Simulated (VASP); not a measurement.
## Te: free energy less that at the narrowest width against fermi-Dirac width σ, fitted and tested on a withheld row

System: Te, 3 Te in the cell, space group C2/m. From the study “Te: convergence with the plane-wave cutoff and smearing”.

Method: convergence of r2SCAN results with the smearing; plane waves and PAW (VASP 6.6.1).

One cell and one 6×6×4 mesh.

Results; the value marked ? is withheld:

```
Fermi-Dirac width σ (eV)  free energy less that at the narrowest width (meV/atom)
                    0.01                                                      0.0
                    0.05                                                     -0.9
                     0.1                                                     -4.5
                     0.2                                                        ?
                     0.5                                                   -212.3
```

Q: Choose a law, fit it, and give the withheld free energy less that at the narrowest width (fermi-Dirac width σ = 0.2 eV).

**Law.** In a metal whose density of states N is smooth at the Fermi level, smearing lowers the free energy by π² N σ²/6; the slope and curvature of N add a term in σ⁴, so the fit is a parabola in s = σ². In symbols, F = c0 + c1 s + c2 s², with free energy less that at the narrowest width in meV/atom.

**Fit.** Least squares on 4 rows gives c0 = 0.11878, c1 = -443.136 and c2 = -1626.16.

```
Fermi-Dirac width σ (eV)         s  computed      fit  computed − fit
                    0.01  1.000e-4       0.0     0.07           -0.07
                    0.05    0.0025      -0.9    -1.00            0.10
                     0.1      0.01      -4.5    -4.48           -0.02
                     0.5      0.25    -212.3  -212.30            0.00
```

The linear term gives N = 0.27 states per eV and atom, an average over the width; on a finite mesh the narrowest widths see single levels, not a smooth N.

**Prediction.** At fermi-Dirac width σ = 0.2 eV, s = 0.04, so the law predicts -20.21 meV/atom. The computed value is -25.1 meV/atom, 4.89 below the prediction. The row lies between fitted rows, so this is an interpolation.

So the prediction fails: the law follows the fitted rows but not this one.

Wall times in the study that this comes from, which may hold more runs than are used here (VASP, SCF, r2SCAN, Te, 3 atoms, k-mesh 6×6×4), all on 4 MPI ranks of AMD EPYC 7R43 (Zen 3), shared host:

| cutoff | runs | wall time |
| --- | --- | --- |
| 100 eV | 1 | 9.2 s |
| 130 eV | 1 | 12 s |
| 160 eV | 1 | 17 s |
| 180 eV | 1 | 19 s |
| 200 eV | 1 | 19 s |
| 230 eV | 1 | 27 s |
| 280 eV | 1 | 30 s |
| 350 eV | 1 | 42 s |
| 400 eV | 11 | 44 to 56 s each |

[Lines on the potential files, build, host, timing and source positions are cut from VASP's logs without a mark.]

[Logs are printed without paths, hosts, clocks, repeated set-up lines and the standing remarks that a program may print on its own settings, such as how far it seeks lower states.]

[Hosts, paths, dates, database ids (printed as entryN), source tags and the programs' standing remarks are cut or masked in the printed files.]

[A measured line is paired with the nearest computed mode of its activity, which favours agreement.]

[In band tables of VASP the shares of atoms and orbitals are scaled to a sum of 1 inside the atoms' spheres.]
